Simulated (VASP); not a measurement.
# CaC2 (R-3m) in VASP: notebook

Runs on CaC2. Level: r2SCAN. Tasks: single point.

All numbers are computed with VASP 6.6.1; they aren't measurements. Logs are shortened: lines on timing, memory, paths and dates and some standing lists are left out, and cuts for length are marked.

### 1 The cell of the first run

It takes space group R-3m (No. 166, trigonal). Conventional cell: a = 3.919 Å, b = 3.919 Å, c = 11.664 Å, α = 90.00°, β = 90.00°, γ = 120.00°. Within 3.5 Å of Ca (site symmetry -3m) lie 12 C at 2.62 to 3.42 Å. C (site symmetry 3m) has 1 C at 1.25 Å within 1.7 Å.

### 2 Single point, r2SCAN (biaxial strain in the a-b plane: +1.5 %, then relaxed in part)

The input, POSCAR:

```
CaC2
1.0
    3.9193849108      0.0000000000      0.0000000000
   -1.9596924554      3.3942868999      0.0000000000
    0.0000000000      0.0000000000     11.6642661809
Ca C
3 6
Direct
    0.0000000000      0.0000000000      0.0000000000
    0.6666666667      0.3333333333      0.3333333333
    0.3333333333      0.6666666667      0.6666666667
    0.6666666667      0.3333333333      0.8867794580
    0.6666666667      0.3333333333      0.7798872087
    0.3333333333      0.6666666667      0.2201127913
    0.3333333333      0.6666666667      0.1132205420
    0.0000000000      0.0000000000      0.5534461247
    0.0000000000      0.0000000000      0.4465538753
```

The input, INCAR.step1:

```
  PREC = Accurate
  ENCUT = 520
  ISMEAR = 0
  SIGMA = 0.02
  LREAL = F
  LASPH = T
  NELM = 100
  NBANDS = 37
  GGA = PE
  ALGO = Normal
  EDIFF = 1E-4
  LWAVE = T
  LCHARG = F
```

The input, INCAR.step2:

```
  PREC = Accurate
  ENCUT = 520
  EDIFF = 1E-6
  ISMEAR = 0
  SIGMA = 0.02
  LREAL = F
  LASPH = T
  NELM = 100
  ALGO = Normal
  ISIF = 2
  LWAVE = F
  LCHARG = F
  METAGGA = R2SCAN
  LMIXTAU = T
  NBANDS = 37
  ISTART = 1
```

The input, KPOINTS:

```
Automatic mesh
0
Gamma
  9 9 2
```

Potentials or basis: VASP PAW PBE potentials, release 64 (Ca_sv, C).

Started as:

```bash
$ cat potpaw_PBE.64/Ca_sv/POTCAR potpaw_PBE.64/C/POTCAR > POTCAR
$ cp INCAR.step1 INCAR
$ mpirun -np 1 vasp_std > vasp.out
$ cp INCAR.step2 INCAR
$ mpirun -np 1 vasp_std > vasp.out
```

OUTCAR:

```text
PREC = Accurate
   ENCUT = 520
   EDIFF = 1E-6
   ISMEAR = 0
   LREAL = F
   LASPH = T
   NELM = 100
   ISIF = 2
   METAGGA = R2SCAN
   ISTART = 1

 ion  position               nearest neighbor table
   1  0.000  0.000  0.000-   4 2.62   7 2.62   7 2.62   4 2.62   4 2.62   7 2.62
   2  0.667  0.333  0.333-   6 2.62   9 2.62   6 2.62   9 2.62   9 2.62   6 2.62
   3  0.333  0.667  0.667-   5 2.62   8 2.62   5 2.62   8 2.62   8 2.62   5 2.62
   4  0.667  0.333  0.887-   5 1.25   1 2.62   1 2.62   1 2.62
   5  0.667  0.333  0.780-   4 1.25   3 2.62   3 2.62   3 2.62
   6  0.333  0.667  0.220-   7 1.25   2 2.62   2 2.62   2 2.62
   7  0.333  0.667  0.113-   6 1.25   1 2.62   1 2.62   1 2.62
   8  0.000  0.000  0.553-   9 1.25   3 2.62   3 2.62   3 2.62
   9  0.000  0.000  0.447-   8 1.25   2 2.62   2 2.62   2 2.62

  LATTYP: Found a hexagonal cell.
 ALAT       =     3.9193849108
 C/A-ratio  =     2.9760450801

  Lattice vectors:

 A1 = (   3.9193849108,   0.0000000000,   0.0000000000)
 A2 = (  -1.9596924554,   3.3942868999,   0.0000000000)
 A3 = (   0.0000000000,   0.0000000000,  11.6642661809)

Analysis of symmetry for initial positions (statically):
=====================================================================
 Subroutine PRICEL returns following result:

  LATTYP: Found a trigonal (rhomboedric) cell.
 ALAT       =     4.4986397914
 COS(alpha) =     0.6204723720

  Lattice vectors:

 A1 = (   0.0000000002,  -2.2628579334,   3.8880887266)
 A2 = (   1.9596924550,   1.1314289669,   3.8880887277)
 A3 = (  -1.9596924552,   1.1314289665,   3.8880887266)

   3 primitive cells build up your supercell.

 Routine SETGRP: Setting up the symmetry group for a
 hexagonal supercell.

 Subroutine GETGRP returns: Found 12 space group operations
 (whereof 12 operations were pure point group operations)
 out of a pool of 24 trial point group operations.

The static configuration has the point symmetry D_3d.

Analysis of symmetry for dynamics (positions and initial velocities):
=====================================================================
 Subroutine PRICEL returns following result:

  LATTYP: Found a trigonal (rhomboedric) cell.
 ALAT       =     4.4986397914
 COS(alpha) =     0.6204723720

  Lattice vectors:

 A1 = (   0.0000000002,  -2.2628579334,   3.8880887266)
 A2 = (   1.9596924550,   1.1314289669,   3.8880887277)
 A3 = (  -1.9596924552,   1.1314289665,   3.8880887266)

   3 primitive cells build up your supercell.

 Routine SETGRP: Setting up the symmetry group for a
 hexagonal supercell.

 Subroutine GETGRP returns: Found 12 space group operations
 (whereof 12 operations were pure point group operations)
 out of a pool of 24 trial point group operations.

The dynamic configuration has the point symmetry D_3d.

 Subroutine INISYM returns: Found 12 space group operations
 (whereof 12 operations are pure point group operations),
 and found     3 'primitive' translations

----------------------------------------------------------------------------------------

                                     Primitive cell

  volume of cell :      51.7253

  direct lattice vectors                    reciprocal lattice vectors
     0.000000000 -2.262857933  3.888088727     0.000000000 -0.294612692  0.085731926
     1.959692455  1.131428967  3.888088728     0.255142075  0.147306346  0.085731926
    -1.959692455  1.131428967  3.888088727    -0.255142075  0.147306346  0.085731926

  length of vectors
     4.498639791  4.498639792  4.498639791     0.306833181  0.306833181  0.306833181

  position of ions in fractional coordinates (direct lattice)
     0.000000000  0.000000000  0.000000000
     0.553446125  0.553446125  0.553446125
     0.446553875  0.446553875  0.446553875

  ion indices of the primitive-cell ions
   primitive index   ion index
                 1           1
                 2           8
                 3           9

----------------------------------------------------------------------------------------

 KPOINTS: Automatic mesh

Automatic generation of k-mesh.
 Grid dimensions read from file:
 generate k-points for:    9    9    2

 Generating k-lattice:

  Cartesian coordinates                     Fractional coordinates (reciprocal lattice)
     0.028349119  0.016367372  0.000000000     0.111111111  0.000000000  0.000000000
     0.000000000  0.032734744  0.000000000     0.000000000  0.111111111  0.000000000
     0.000000000  0.000000000  0.042865963     0.000000000  0.000000000  0.500000000

  Length of vectors
     0.032734744  0.032734744  0.042865963

  Shift w.r.t. Gamma in fractional coordinates (k-lattice)
     0.000000000  0.000000000  0.000000000

 Subroutine IBZKPT returns following result:
 ===========================================

 Found     24 irreducible k-points:

 Following reciprocal coordinates:
            Coordinates               Weight
  0.000000  0.000000  0.000000      1.000000
  0.111111  0.000000  0.000000      6.000000
  0.222222  0.000000  0.000000      6.000000
  0.333333  0.000000  0.000000      6.000000
  0.444444  0.000000  0.000000      6.000000
  0.111111  0.111111  0.000000      6.000000
[... 16 lines left out ...]
  0.333333  0.222222  0.500000     12.000000
  0.333333  0.333333  0.500000      2.000000
   k-points           NKPTS =     24   k-points in BZ     NKDIM =     24   number of bands    NBANDS=     37
   number of dos      NEDOS =    301   number of ions     NIONS =      9
   total plane-waves  NPLWV =  81000
   dimension x,y,z NGX =    30 NGY =   30 NGZ =   90
   dimension x,y,z NGXF=    60 NGYF=   60 NGZF=  180
   ions per type =               3   6
   NGX,Y,Z   is equivalent  to a cutoff of  12.72, 12.72, 12.83 a.u.
   NGXF,Y,Z  is equivalent  to a cutoff of  25.45, 25.45, 25.65 a.u.
 SYSTEM =  unknown system
   PREC   = accura    normal or accurate (medium, high low for compatibility)
   ISTART =      1    job   : 0-new  1-cont  2-samecut
   ICHARG =      0    charge: 1-file 2-atom 10-const
   ISPIN  =      1    spin polarized calculation?
   LNONCOLLINEAR =      F non collinear calculations
   LSORBIT =      F    spin-orbit coupling
   LASPH  =      T    aspherical Exc in radial PAW
   ENCUT  =  520.0 eV  38.22 Ry    6.18 a.u.   7.29  7.29 21.69*2*pi/ulx,y,z
   NELM   =    100;   NELMIN=  2; NELMDL=  0     # of ELM steps
   EDIFF  = 0.1E-05   stopping-criterion for ELM
   LREAL  =      F    real-space projection
   EDIFFG = 0.1E-04   stopping-criterion for IOM
   NSW    =      0    number of steps for IOM
   IBRION =     -1    ionic relax: 0-MD 1-quasi-New 2-CG
   NFREE  =      0    steps in history (QN), initial steepest desc. (CG)
   ISIF   =      2    stress and relaxation
   ISYM   =      2    0-nonsym 1-usesym 2-fastsym
   POTIM  = 0.5000    time-step for ionic-motion
   TEBEG  =    0.0;   TEEND  =   0.0 temperature during run
   PSTRESS=    0.0 pullay stress
   NELECT =      54.0000    total number of electrons
   NUPDOWN=      -1.0000    fix difference up-down
   EMIN   =  10.00;   EMAX   =-10.00  energy-range for DOS
   EFERMI =   0.00;   METHOD = LEGACY
   ISMEAR =     0;   SIGMA  =   0.02  broadening in eV -4-tet -1-fermi 0-gaus
   EFERMI_NEDOS =   21; number of points for ismear=-14 and -15
   IALGO  =     38    algorithm
   IMIX   =      4    mixing-type and parameters
     AMIX     =   0.40;   BMIX     =  1.00
     AMIX_MAG =   1.60;   BMIX_MAG =  1.00
  volume/ion in A,a.u.               =      17.24       116.35
  Fermi-wavevector in a.u.,A,eV,Ry     =   1.151502  2.176024 18.040746  1.325957
  Thomas-Fermi vector in A             =   2.288159
   LORBIT       =      0    0 simple, 1 ext, 2 COOP (PROOUT), +10 PAW based schemes
   METAGGA = R2SCAN    functional components
   LHFCALC =     F    Hartree Fock is set to
   AEXX    =    0.0000 exact exchange contribution
   IVDW    =     0    specifies the selected vdW correction
   LEPSILON=     F    determine dielectric tensor
   LRPA    =     F    only Hartree local field effects (RPA)
 non-spin polarized calculation
 Gauss-broadening in eV      SIGMA  =   0.02
  energy-cutoff  :      520.00
  volume of cell :      155.18
 maximum number of plane-waves:      4232
 NGX is ok and might be reduce to    30
   NGX = 15   NGY = 15   NGZ = 43

 number of electron      54.0000005 magnetization

 Free energy of the ion-electron system (eV)
  ---------------------------------------------------
  ext. energy  EPLUGINS =         0.00000000
  ---------------------------------------------------
  free energy    TOTEN  =       -81.52944281 eV

  energy without entropy =      -81.52944281  energy(sigma->0) =      -81.52944281

 E-fermi :   0.9490     XC(G=0):  -9.5115

 val. band max:        0.8283842341   @ k =   0.0000   0.0000   0.5000
 cond. band min:       4.0108688651   @ k =   0.4444   0.0000   0.0000
 fundamental gap:      3.1824846310
 Fermi energy:         0.9490347832

 k-point     1 :       0.0000    0.0000    0.0000
  band No.  band energies     occupation
      1     -39.8999      2.00000
      2     -39.8982      2.00000
      3     -39.8982      2.00000
      4     -20.1365      2.00000
      5     -20.1365      2.00000
      6     -20.0882      2.00000
[... 29 lines left out ...]
     36       6.2666      0.00000
     37       6.8622      0.00000

 k-point     2 :       0.1111    0.0000    0.0000
  band No.  band energies     occupation
      1     -39.8986      2.00000
      2     -39.8971      2.00000
      3     -39.8971      2.00000
      4     -20.1315      2.00000
      5     -20.1314      2.00000
      6     -20.0863      2.00000
[... 29 lines left out ...]
     36       6.4415      0.00000
     37       6.8629      0.00000

 k-point     3 :       0.2222    0.0000    0.0000
  band No.  band energies     occupation
      1     -39.8954      2.00000
      2     -39.8941      2.00000
      3     -39.8941      2.00000
      4     -20.1190      2.00000
      5     -20.1186      2.00000
      6     -20.0821      2.00000
[... 29 lines left out ...]
     36       6.6672      0.00000
     37       7.0393      0.00000

 k-point     4 :       0.3333    0.0000    0.0000
  band No.  band energies     occupation
      1     -39.8916      2.00000
      2     -39.8908      2.00000
      3     -39.8907      2.00000
      4     -20.1062      2.00000
      5     -20.1039      2.00000
      6     -20.0820      2.00000
[... 29 lines left out ...]
     36       6.7865      0.00000
     37       7.2500      0.00000
[... 683 lines left out ...]
      1     -39.8898      2.00000
      2     -39.8898      2.00000
      3     -39.8891      2.00000
      4     -20.1011      2.00000
      5     -20.0880      2.00000
      6     -20.0880      2.00000
[... 29 lines left out ...]
     36       7.0221      0.00000
     37       7.5665      0.00000

 k-point    23 :       0.3333    0.2222    0.5000
  band No.  band energies     occupation
      1     -39.8880      2.00000
      2     -39.8878      2.00000
      3     -39.8876      2.00000
      4     -20.0929      2.00000
      5     -20.0882      2.00000
      6     -20.0842      2.00000
[... 29 lines left out ...]
     36       7.2785      0.00000
     37       7.5080      0.00000

 k-point    24 :       0.3333    0.3333    0.5000
  band No.  band energies     occupation
      1     -39.8872      2.00000
      2     -39.8872      2.00000
      3     -39.8872      2.00000
      4     -20.0831      2.00000
      5     -20.0831      2.00000
      6     -20.0831      2.00000
[... 29 lines left out ...]
     36       7.2173      0.00000
     37       7.7883      0.00000

------------------------ aborting loop because EDIFF is reached ----------------------------------------

  FORCE on cell =-STRESS in cart. coord.  units (eV):
  Direction    XX          YY          ZZ          XY          YZ          ZX
  --------------------------------------------------------------------------------------
  -------------------------------------------------------------------------------------
  Total       -1.2644743     -1.2644743      0.8354191      0.0000000      0.0000000     -0.0000000
  in kB      -13.0555965    -13.0555965      8.6256358      0.0000000      0.0000000     -0.0000000
  external PRESSURE =      -5.8285190 kB  Pullay stress =       0.0000000 kB

 VOLUME and BASIS-vectors are now :
 -----------------------------------------------------------------------------
  energy-cutoff  :      520.00
  volume of cell :      155.18
      direct lattice vectors                 reciprocal lattice vectors
     3.919384911  0.000000000  0.000000000     0.255142075  0.147306346  0.000000000
    -1.959692455  3.394286900  0.000000000     0.000000000  0.294612692  0.000000000
     0.000000000  0.000000000 11.664266181     0.000000000  0.000000000  0.085731926

 POSITION                                       TOTAL-FORCE (eV/Angst)
 -----------------------------------------------------------------------------------
      0.00000      0.00000      0.00000         0.000000     -0.000000      0.000000
      1.95969      1.13143      3.88809         0.000000     -0.000000      0.000000
     -0.00000      2.26286      7.77618         0.000000      0.000000      0.000000
      1.95969      1.13143     10.34363         0.000000     -0.000000      0.162124
      1.95969      1.13143      9.09681        -0.000000      0.000000     -0.162124
     -0.00000      2.26286      2.56745         0.000000     -0.000000      0.162124
     -0.00000      2.26286      1.32063        -0.000000      0.000000     -0.162124
      0.00000      0.00000      6.45554         0.000000     -0.000000      0.162124
      0.00000      0.00000      5.20872        -0.000000      0.000000     -0.162124
 -----------------------------------------------------------------------------------
    total drift:                                0.000000     -0.000000      0.000000

  FREE ENERGIE OF THE ION-ELECTRON SYSTEM (eV)
  ---------------------------------------------------
  free  energy   TOTEN  =       -81.5294428056 eV

  energy  without entropy=      -81.5294428056  energy(sigma->0) =      -81.52944281
```

Wall time 6.6 min (1 thread of AMD EPYC 9R45 (Zen 5), shared host); peak memory 0.33 GiB.

Results:

```yaml
Free_energy: -81.5294 eV
Pressure: -0.6 GPa
Largest_force: 0.162 eV/Å
Band_gap_on_the_k_mesh: 3.18 eV
```

Forces on the atoms (eV/Å):
```
Ca   0.000  0.000  0.000
Ca   0.000  0.000  0.000
Ca   0.000  0.000  0.000
C    0.000  0.000  0.162
C    0.000  0.000 -0.162
C    0.000  0.000  0.162
C    0.000  0.000 -0.162
C    0.000  0.000  0.162
C    0.000  0.000 -0.162
```

Caveat: the cell differs from its parent crystal (biaxial strain in the a-b plane: +1.5 %, then relaxed in part); the PAW data sets were made with another functional, which shifts forces and pressure a little. A k mesh can miss the band edges.

(Continued in part 2 of 2.)
